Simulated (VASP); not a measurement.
# Cs3LaO3 (P1) in VASP: notebook

The runs below take Cs3LaO3 through single point, with PBEsol.

Program: VASP 6.6.1. These are calculated values, not measurements. Logs are shortened: lines on timing, memory, paths and dates and some standing lists are left out, and cuts for length are marked.

## Step 1: The cell of the first run

The typed cell holds 28 atoms: a = 8.813 Å, b = 7.985 Å, c = 12.728 Å, α = 90.00°, β = 94.62°, γ = 90.00°.

## Step 2: Single point, PBEsol

File INCAR:

```
SYSTEM = Cs3LaO3
  PREC = Accurate
  ENCUT = 520
  EDIFF = 1E-7
  ISMEAR = -1
  SIGMA = 0.05
  LREAL = Auto
  LASPH = .TRUE.
  NELM = 100
  ALGO = Normal
  ISIF = 2
  LWAVE = .FALSE.
  LCHARG = .TRUE.
  GGA = PS
  LELF = .TRUE.
  LVHAR = .TRUE.
  NBANDS = 132
```

File KPOINTS:

```
regular mesh
0
G
  1 1 1
  0 0 0
```

File POSCAR:

```
Cs3LaO3
1.0
    8.8126060000      0.0000000000      0.0000000000
    0.0000000000      7.9845630000      0.0000000000
   -1.0251270000      0.0000000000     12.6867880000
Cs La O
12 4 12
Direct
    0.6135531545      0.9057602777      0.5320337977
    0.0351555125      0.0105829211      0.7344569800
    0.6796175256      0.3919813771      0.6615780133
    0.4966858927      0.8215477791      0.9046655466
    1.0386027711      0.6437547052      0.8610611291
    0.3288778872      0.3613472647      0.8538173728
    0.8079819884      0.6325580999      0.0497761924
    0.0596862444      0.3836903785      0.2014300231
    0.5747779631      0.1880002700      0.1959676476
    0.4596462803      0.6443558652      0.2562429513
    0.9530770836      0.8559140932      0.3135151309
    0.2142462207      0.1309151171      0.4775676870
    0.0350701449      0.5464168797      0.5678899971
    0.8677742182      0.1558382093      0.9395443512
    0.1501152827      0.8970810300      0.0776555894
    0.7613308069      0.4258467245      0.3810341908
    0.1423522947      0.8102635047      0.6129920355
    0.7837699720      0.6306919990      0.4992122514
    0.0987721244      0.3801836118      0.6920506593
    0.8006595760      0.9244964314      0.8555987536
    0.1765595409      0.0991413055      0.9333962229
    0.7392097622      0.3896894545      0.9100963932
    0.2288474175      0.6273104740      0.0638380652
    0.8734011584      1.0074565133      0.1056847486
    0.2525759671      0.0077399352      0.2086107216
    0.7160266888      0.4874781500      0.2008152103
    0.0347947333      0.4557920077      0.4018353582
    0.5895810486      0.2071872938      0.4600849325
```

Potentials or basis: VASP PAW PBE potentials, release 64 (Cs_sv, La, O).

Command:

```bash
$ cat potpaw_PBE.64/Cs_sv/POTCAR potpaw_PBE.64/La/POTCAR potpaw_PBE.64/O/POTCAR > POTCAR
$ mpirun -np 1 vasp_gam > vasp.out
```

OUTCAR:

```text
SYSTEM = Cs3LaO3
   PREC = Accurate
   ENCUT = 520
   EDIFF = 1E-7
   ISMEAR = -1
   LREAL = Auto
   LASPH = .TRUE.
   NELM = 100
   ISIF = 2
   GGA = PS

 ion  position               nearest neighbor table
   1  0.614  0.906  0.532-
   2  0.035  0.011  0.734-  17 2.46  14 3.31
   3  0.680  0.392  0.662-
   4  0.497  0.822  0.905-
   5  0.039  0.644  0.861-
   6  0.329  0.361  0.854-
   7  0.808  0.633  0.050-  26 2.44
   8  0.060  0.384  0.201-
   9  0.575  0.188  0.196-  16 3.35
  10  0.460  0.644  0.256-
  11  0.953  0.856  0.314-
  12  0.214  0.131  0.478-
  13  0.035  0.546  0.568-  19 2.11  27 2.23  17 2.36  18 2.41  16 3.39
  14  0.868  0.156  0.940-  20 2.19  22 2.20  24 2.42  21 2.77   2 3.31  15 3.58
  15  0.150  0.897  0.078-  25 2.03  23 2.27  21 2.47  24 2.64  14 3.58
  16  0.761  0.426  0.381-  18 2.22  26 2.35  27 2.42  28 2.57   9 3.35  13 3.39
  17  0.142  0.810  0.613-  13 2.36   2 2.46
  18  0.784  0.631  0.499-  16 2.22  13 2.41
  19  0.099  0.380  0.692-  13 2.11
  20  0.801  0.924  0.856-  14 2.19
  21  0.177  0.099  0.933-  15 2.47  14 2.77
  22  0.739  0.390  0.910-  14 2.20
  23  0.229  0.627  0.064-  15 2.27
  24  0.873  0.007  0.106-  14 2.42  15 2.64
  25  0.253  0.008  0.209-  15 2.03
  26  0.716  0.487  0.201-  16 2.35   7 2.44
  27  0.035  0.456  0.402-  13 2.23  16 2.42
  28  0.590  0.207  0.460-  16 2.57

  LATTYP: Found a simple monoclinic cell.
 ALAT       =     8.8126060000
 B/A-ratio  =     0.9060388040
 C/A-ratio  =     1.4443102463
 COS(beta)  =    -0.0805402227

  Lattice vectors:

 A1 = (   8.8126060000,   0.0000000000,   0.0000000000)
 A2 = (   0.0000000000,   7.9845630000,   0.0000000000)
 A3 = (  -1.0251270000,   0.0000000000,  12.6867880000)

Analysis of symmetry for initial positions (statically):
=====================================================================
 Subroutine PRICEL returns:
 Original cell was already a primitive cell.

 Routine SETGRP: Setting up the symmetry group for a
 simple monoclinic supercell.

 Subroutine GETGRP returns: Found  1 space group operations
 (whereof  1 operations were pure point group operations)
 out of a pool of  4 trial point group operations.

The static configuration has the point symmetry C_1 .

Analysis of symmetry for dynamics (positions and initial velocities):
=====================================================================
 Subroutine PRICEL returns:
 Original cell was already a primitive cell.

 Routine SETGRP: Setting up the symmetry group for a
 simple monoclinic supercell.

 Subroutine GETGRP returns: Found  1 space group operations
 (whereof  1 operations were pure point group operations)
 out of a pool of  4 trial point group operations.

The dynamic configuration has the point symmetry C_1 .

 Subroutine INISYM returns: Found  1 space group operations
 (whereof  1 operations are pure point group operations),
 and found     1 'primitive' translations

----------------------------------------------------------------------------------------

                                     Primitive cell

  volume of cell :     892.7034

  direct lattice vectors                    reciprocal lattice vectors
     8.812606000  0.000000000  0.000000000     0.113473812  0.000000000  0.009168993
     0.000000000  7.984563000  0.000000000     0.000000000  0.125241669  0.000000000
    -1.025127000  0.000000000 12.686788000     0.000000000  0.000000000  0.078822157

  length of vectors
     8.812606000  7.984563000 12.728137143     0.113843649  0.125241669  0.078822157

  position of ions in fractional coordinates (direct lattice)
     0.613553155  0.905760278  0.532033798
     0.035155512  0.010582921  0.734456980
     0.679617526  0.391981377  0.661578013
     0.496685893  0.821547779  0.904665547
     0.038602771  0.643754705  0.861061129
     0.328877887  0.361347265  0.853817373
[... 20 lines left out ...]
     0.034794733  0.455792008  0.401835358
     0.589581049  0.207187294  0.460084933

  ion indices of the primitive-cell ions
   primitive index   ion index
                 1           1
                 2           2
                 3           3
                 4           4
                 5           5
                 6           6
[... 20 lines left out ...]
                27          27
                28          28

----------------------------------------------------------------------------------------

 KPOINTS: regular mesh

Automatic generation of k-mesh.
 Grid dimensions read from file:
 generate k-points for:    1    1    1

 Generating k-lattice:

  Cartesian coordinates                     Fractional coordinates (reciprocal lattice)
     0.113473812  0.000000000  0.009168993     1.000000000  0.000000000 -0.000000000
     0.000000000  0.125241669  0.000000000     0.000000000  1.000000000  0.000000000
     0.000000000  0.000000000  0.078822157     0.000000000  0.000000000  1.000000000

  Length of vectors
     0.113843649  0.125241669  0.078822157

  Shift w.r.t. Gamma in fractional coordinates (k-lattice)
     0.000000000  0.000000000  0.000000000

 Subroutine IBZKPT returns following result:
 ===========================================

 Found      1 irreducible k-points:

 Following reciprocal coordinates:
            Coordinates               Weight
  0.000000  0.000000  0.000000      1.000000
   k-points           NKPTS =      1   k-points in BZ     NKDIM =      1   number of bands    NBANDS=    132
   number of dos      NEDOS =    301   number of ions     NIONS =     28
   total plane-waves  NPLWV = 403200
   dimension x,y,z NGX =    70 NGY =   60 NGZ =   96
   dimension x,y,z NGXF=   140 NGYF=  120 NGZF=  192
   ions per type =              12   4  12
   NGX,Y,Z   is equivalent  to a cutoff of  13.21, 12.49, 12.54 a.u.
   NGXF,Y,Z  is equivalent  to a cutoff of  26.41, 24.99, 25.08 a.u.
 SYSTEM =  Cs3LaO3
   PREC   = accura    normal or accurate (medium, high low for compatibility)
   ISTART =      0    job   : 0-new  1-cont  2-samecut
   ICHARG =      2    charge: 1-file 2-atom 10-const
   ISPIN  =      1    spin polarized calculation?
   LNONCOLLINEAR =      F non collinear calculations
   LSORBIT =      F    spin-orbit coupling
   LASPH  =      T    aspherical Exc in radial PAW
   ENCUT  =  520.0 eV  38.22 Ry    6.18 a.u.  16.39 14.85 23.67*2*pi/ulx,y,z
   NELM   =    100;   NELMIN=  2; NELMDL= -5     # of ELM steps
   EDIFF  = 0.1E-06   stopping-criterion for ELM
   LREAL  =      T    real-space projection
   EDIFFG = 0.1E-05   stopping-criterion for IOM
   NSW    =      0    number of steps for IOM
   IBRION =     -1    ionic relax: 0-MD 1-quasi-New 2-CG
   NFREE  =      0    steps in history (QN), initial steepest desc. (CG)
   ISIF   =      2    stress and relaxation
   ISYM   =      2    0-nonsym 1-usesym 2-fastsym
   POTIM  = 0.5000    time-step for ionic-motion
   TEBEG  =    0.0;   TEEND  =   0.0 temperature during run
   PSTRESS=    0.0 pullay stress
   NELECT =     224.0000    total number of electrons
   NUPDOWN=      -1.0000    fix difference up-down
   EMIN   =  10.00;   EMAX   =-10.00  energy-range for DOS
   EFERMI =   0.00;   METHOD = LEGACY
   ISMEAR =    -1;   SIGMA  =   0.05  broadening in eV -4-tet -1-fermi 0-gaus
   EFERMI_NEDOS =   21; number of points for ismear=-14 and -15
   IALGO  =     38    algorithm
   IMIX   =      4    mixing-type and parameters
     AMIX     =   0.40;   BMIX     =  1.00
     AMIX_MAG =   1.60;   BMIX_MAG =  1.00
  volume/ion in A,a.u.               =      31.88       215.15
  Fermi-wavevector in a.u.,A,eV,Ry     =   1.032575  1.951285 14.506694  1.066212
  Thomas-Fermi vector in A             =   2.166780
   LORBIT       =      0    0 simple, 1 ext, 2 COOP (PROOUT), +10 PAW based schemes
   GGA     = PS    functional components
   LHFCALC =     F    Hartree Fock is set to
   AEXX    =    0.0000 exact exchange contribution
   IVDW    =     0    specifies the selected vdW correction
   LEPSILON=     F    determine dielectric tensor
   LRPA    =     F    only Hartree local field effects (RPA)
 non-spin polarized calculation
  energy-cutoff  :      520.00
  volume of cell :      892.70
 maximum number of plane-waves:     11997
 NGX is ok and might be reduce to    70
   NGX = 33   NGY = 29   NGZ = 47

 number of electron     223.9999997 magnetization

 Free energy of the ion-electron system (eV)
  ---------------------------------------------------
  ext. energy  EPLUGINS =         0.00000000
  ---------------------------------------------------
  free energy    TOTEN  =      -141.66334803 eV

  energy without entropy =     -141.66331650  energy(sigma->0) =     -141.66333227

 E-fermi :   2.4730     XC(G=0):  -8.0581

 val. band max:        1.9037688498   @ k =   0.0000   0.0000   0.0000
 cond. band min:       3.0369234991   @ k =   0.0000   0.0000   0.0000
 fundamental gap:      1.1331546494
 Fermi energy:         2.4729719089

 k-point     1 :       0.0000    0.0000    0.0000
  band No.  band energies     occupation
      1     -29.4419      2.00000
      2     -28.2927      2.00000
      3     -28.1445      2.00000
      4     -28.1427      2.00000
      5     -20.4850      2.00000
      6     -20.4316      2.00000
[... 116 lines left out ...]
    123       5.0961      0.00000
    124       5.1435      0.00000
 [bands above 124 left out]

------------------------ aborting loop because EDIFF is reached ----------------------------------------

  FORCE on cell =-STRESS in cart. coord.  units (eV):
  Direction    XX          YY          ZZ          XY          YZ          ZX
  --------------------------------------------------------------------------------------
  -------------------------------------------------------------------------------------
  Total       -5.6470093     -3.5895245      3.0455825     -3.2474876      5.8442880      0.4650294
  in kB      -10.1349567     -6.4422907      5.4660521     -5.8284207     10.4890222      0.8346105
  external PRESSURE =      -3.7037318 kB  Pullay stress =       0.0000000 kB

 VOLUME and BASIS-vectors are now :
 -----------------------------------------------------------------------------
  energy-cutoff  :      520.00
  volume of cell :      892.70
      direct lattice vectors                 reciprocal lattice vectors
     8.812606000  0.000000000  0.000000000     0.113473812  0.000000000  0.009168993
     0.000000000  7.984563000  0.000000000     0.000000000  0.125241669  0.000000000
    -1.025127000  0.000000000 12.686788000     0.000000000  0.000000000  0.078822157

 POSITION                                       TOTAL-FORCE (eV/Angst)
 -----------------------------------------------------------------------------------
      4.86160      7.23210      6.74980        -0.288072     -0.075889      0.517149
     -0.44310      0.08450      9.31790        -0.021649      1.256710     -0.505217
      5.31100      3.12980      8.39330        -0.175711     -0.109849      0.396023
      3.44970      6.55970     11.47730         0.115143      0.247243     -0.248106
     -0.54251      5.14010     10.92410        -0.079469     -0.324509     -0.646257
      2.02300      2.88520     10.83220         0.192539     -0.464964      0.379560
[... 20 lines left out ...]
     -0.10530      3.63930      5.09800        -0.880095     -0.709875     -0.225813
      4.72410      1.65430      5.83700         1.169760      1.635331     -0.813533
 -----------------------------------------------------------------------------------
    total drift:                               -0.000008     -0.001154     -0.000237

  FREE ENERGIE OF THE ION-ELECTRON SYSTEM (eV)
  ---------------------------------------------------
  free  energy   TOTEN  =      -141.6633480346 eV

  energy  without entropy=     -141.6633164996  energy(sigma->0) =     -141.66333227
```

Run time: 5 min. Hardware: 1 thread of AMD EPYC 7R13 (Zen 3), shared host; peak memory 0.73 GiB.

Results:

```
Free energy   : -141.6633 eV
Pressure      : -0.4 GPa
Largest force : 2.987 eV/Å
```

Forces in eV/Å, atoms in the order of the input:
```
Cs  -0.288 -0.076  0.517
Cs  -0.022  1.257 -0.505
Cs  -0.176 -0.110  0.396
Cs   0.115  0.247 -0.248
Cs  -0.079 -0.325 -0.646
Cs   0.193 -0.465  0.380
Cs   0.022  0.848 -0.506
Cs   0.745 -0.739 -0.892
Cs  -0.463 -0.961 -0.550
Cs  -0.927  0.458 -0.362
Cs  -0.034 -0.053 -0.081
Cs   0.468 -0.038  0.083
La   1.105  2.673  0.744
La   0.600 -0.976  0.822
La  -0.691  1.218 -1.156
La   0.167 -0.484  0.157
O    0.272 -1.369 -1.013
O   -0.332 -0.882 -0.602
O   -0.216 -0.483  0.256
O   -0.811  0.168  0.090
O   -0.526 -0.801  0.830
O   -0.031 -0.503 -0.532
O   -0.030  0.422  0.175
O    0.416  0.336 -0.135
O    0.497  0.017  1.203
O   -0.265 -0.304  2.613
O   -0.880 -0.710 -0.226
O    1.170  1.635 -0.814
```

Caveat: the k points lie up to 0.79 Å⁻¹ apart; the atoms stand as in a frame of molecular dynamics; the PAW data sets were made with another functional, which shifts forces and pressure a little; spin-orbit coupling is left out, which moves the levels of the heavy elements.

## Step 3: Single point, PBEsol

File INCAR:

```
PREC     = Accurate       # precision mode
ENCUT    = 520            # plane-wave cutoff, eV
EDIFF    = 1E-6           # SCF threshold, eV
ISMEAR   = -1             # smearing method
SIGMA    = 0.05           # smearing width, eV
LREAL    = Auto         
LASPH    = True           # aspherical terms in the spheres
NELM     = 100            # most SCF steps
ALGO     = Normal         # electronic algorithm
ISIF     = 2              # what is computed and relaxed
LWAVE    = False          # write WAVECAR
LCHARG   = False          # write CHGCAR
GGA      = PS             # functional
NBANDS   = 132            # bands
```

File KPOINTS:

```
regular mesh
0
Gamma
  1 1 1
```

File POSCAR:

```
Cs3LaO3
1.0
    8.8126060000      0.0000000000      0.0000000000
    0.0000000000      7.9845630000      0.0000000000
   -1.0251270000      0.0000000000     12.6867880000
Cs La O
12 4 12
Direct
    0.5542606694      0.8533842115      0.5334762432
    0.0527630695      0.0490321136      0.6783356039
    0.7097402312      0.3836277577      0.6921688926
    0.4860146986      0.9102188811      0.8841402568
    1.0300376717      0.6078980152      0.8319126953
    0.3442431172      0.3285464715      0.8294376796
    0.7979894493      0.6642567665      0.0454252093
    0.0761637058      0.3740342458      0.1972445666
    0.5160744008      0.1499268025      0.1818900103
    0.3685715444      0.6166273596      0.2816000393
    1.0008030465      0.8260564792      0.3698887378
    0.2663375959      0.1548863726      0.4603608100
    0.0631716574      0.6022871884      0.5666682536
    0.9035859931      0.1467832366      0.9378812037
    0.1348500309      0.9147275812      0.0982124081
    0.7609730381      0.3968658022      0.4159051133
    0.2157328821      0.7859040000      0.5169787656
    0.7924369906      0.6298153074      0.5403574175
    0.1324570967      0.4034910865      0.6940527421
    0.7426377659      1.0340954164      0.7979245811
    0.1535172736      0.0959601671      0.9304088631
    0.8603450763      0.4039544807      0.9157715885
    0.0747636856      0.6375427184      0.0701990133
    0.9444332119      1.0633017737      0.1097598541
    0.3072669880     -0.0502720061      0.2277014482
    0.6843090357      0.5460787272      0.2755228510
    0.0355898033      0.3946991213      0.4527623540
    0.5632662930      0.2058722563      0.4237952112
```

Potentials or basis: VASP PAW PBE potentials, release 64 (Cs_sv, La, O).

Command:

```bash
$ cat potpaw_PBE.64/Cs_sv/POTCAR potpaw_PBE.64/La/POTCAR potpaw_PBE.64/O/POTCAR > POTCAR
$ mpirun -np 1 vasp_gam > vasp.out
```

Wall time 4.1 min (1 thread of AMD EPYC 7R13 (Zen 3), shared host); peak memory 0.75 GiB.

It converged, with:

* Free energy: -142.4244 eV
* Pressure: 0.8 GPa
* Largest force: 2.767 eV/Å

Forces on the atoms (eV/Å):
```
Cs   0.188  0.290  0.005
Cs  -0.367  0.231  0.160
Cs  -0.073 -0.364  0.235
Cs   0.332 -0.062 -0.221
Cs  -0.055  1.029  0.672
Cs  -0.002 -0.093  0.403
Cs  -1.443 -0.051  0.303
Cs  -0.668 -0.613 -0.057
Cs   0.720  0.449  0.526
Cs   0.872  0.365  0.338
Cs  -0.910  0.516 -1.622
Cs   0.364 -0.020 -0.275
La  -0.312 -2.370  1.393
La  -0.694 -0.170 -1.252
La   1.939 -1.191 -1.111
La  -1.140  0.708 -0.953
O    0.835  0.912  0.228
O    0.612 -0.692 -0.285
O    0.102 -0.175 -0.232
O   -0.143  0.067  0.528
O    0.733 -0.526  0.057
O   -0.782  0.308 -0.260
O    1.308  0.613  0.526
O   -1.759  0.698  0.987
O   -0.543 -0.198  0.332
O    0.423 -0.617  0.474
O   -0.510  0.338 -0.976
O    0.971  0.618  0.079
```

Stress tensor (GPa, compression positive):
```
 0.92 -0.32  0.45
-0.32  0.78 -0.08
 0.45 -0.08  0.70
```

Levels at points of the mesh, in eV from the Fermi level:
```csv
k point,band 109,band 110,band 111,band 112,band 113,band 114,band 115,band 116
"(0.00, 0.00, 0.00)",-0.85,-0.78,-0.68,-0.46,0.46,1.68,1.83,1.94
```

Caveat: the k points lie up to 0.79 Å⁻¹ apart; the atoms stand as in a frame of molecular dynamics; the PAW data sets were made with another functional, which shifts forces and pressure a little; spin-orbit coupling is left out, which moves the levels of the heavy elements.
